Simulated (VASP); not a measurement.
MgBr2, 3 atoms in the cell. The typed cell holds 3 atoms: a = 3.818 Å, b = 3.596 Å, c = 6.260 Å, α = 90.00°, β = 90.00°, γ = 114.26°.  The cell isn't the ideal one: strain +0.1312 x Voigt [0, 0, 0, 0, 0, 1], atoms carried along.

```yaml
Program: VASP 6.6.1
Task: single point
Functional: PBEsol
Potentials_or_basis: VASP PAW PBE potentials, release 64 (Mg, Br)
Cutoff: 520 eV
k_mesh: 9 × 9 × 4
Occupations: gaussian, width 0.05 eV
Spin: no spin polarisation
Dipole_correction: no
Further_INCAR_settings: ALGO = Fast; EDIFF = 1e-07; NBANDS = 15
```

Potentials or basis: VASP PAW PBE potentials, release 64 (Mg, Br).

The run is started by

```console
$ cat potpaw_PBE.64/Mg/POTCAR potpaw_PBE.64/Br/POTCAR > POTCAR
$ mpirun -np 1 vasp_std > vasp.out
```

Hardware: 1 thread of Intel(R) Xeon(R) Platinum 8259CL CPU @ 2.50GHz (Skylake/Cascade Lake), on a shared host.

Q: Estimate the wall time of this run.

A: It took 2.2 min on 1 thread of Intel(R) Xeon(R) Platinum 8259CL CPU @ 2.50GHz (Skylake/Cascade Lake), with other jobs on the host, peak memory 0.33 GiB. Counts: scf iterations 14, k points 163.
